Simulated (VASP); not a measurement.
A run of VASP 6.6.1:

The input INCAR:

```
PREC = Accurate
ENCUT = 520
EDIFF = 1E-6
ISMEAR = 0
SIGMA = 0.1
LREAL = F
LASPH = T
NELM = 100
ALGO = Normal
ISIF = 2
LWAVE = F
LCHARG = F
GGA = PE
NBANDS = 14
```

The input KPOINTS:

```
regular mesh
0
Gamma
  16 16 12
```

File POSCAR:

```
BeGa
1.0
    2.6607196814      0.0000000000      0.0000000000
    0.0000000000      2.6607196814      0.0000000000
    0.0000000000      0.0000000000      3.6451377512
Be Ga
1 1
Direct
    0.5000000000      0.5000000000      0.5000000000
    0.0000000000      0.0000000000      0.0000000000
```

Potentials or basis: VASP PAW PBE potentials, release 64 (Be, Ga_d).

The run is started by

```console
$ cat potpaw_PBE.64/Be/POTCAR potpaw_PBE.64/Ga_d/POTCAR > POTCAR
$ mpirun -np 1 vasp_std > vasp.out
```

Hardware: 1 thread of Intel(R) Xeon(R) Platinum 8488C (Sapphire Rapids) (shared host).

**Question.** How long does it take, and how much memory?

**Answer.** It took 49 s on 1 thread of Intel(R) Xeon(R) Platinum 8488C (Sapphire Rapids), on a shared host, peak memory 0.23 GiB. Counts: scf iterations 10, k points 315.
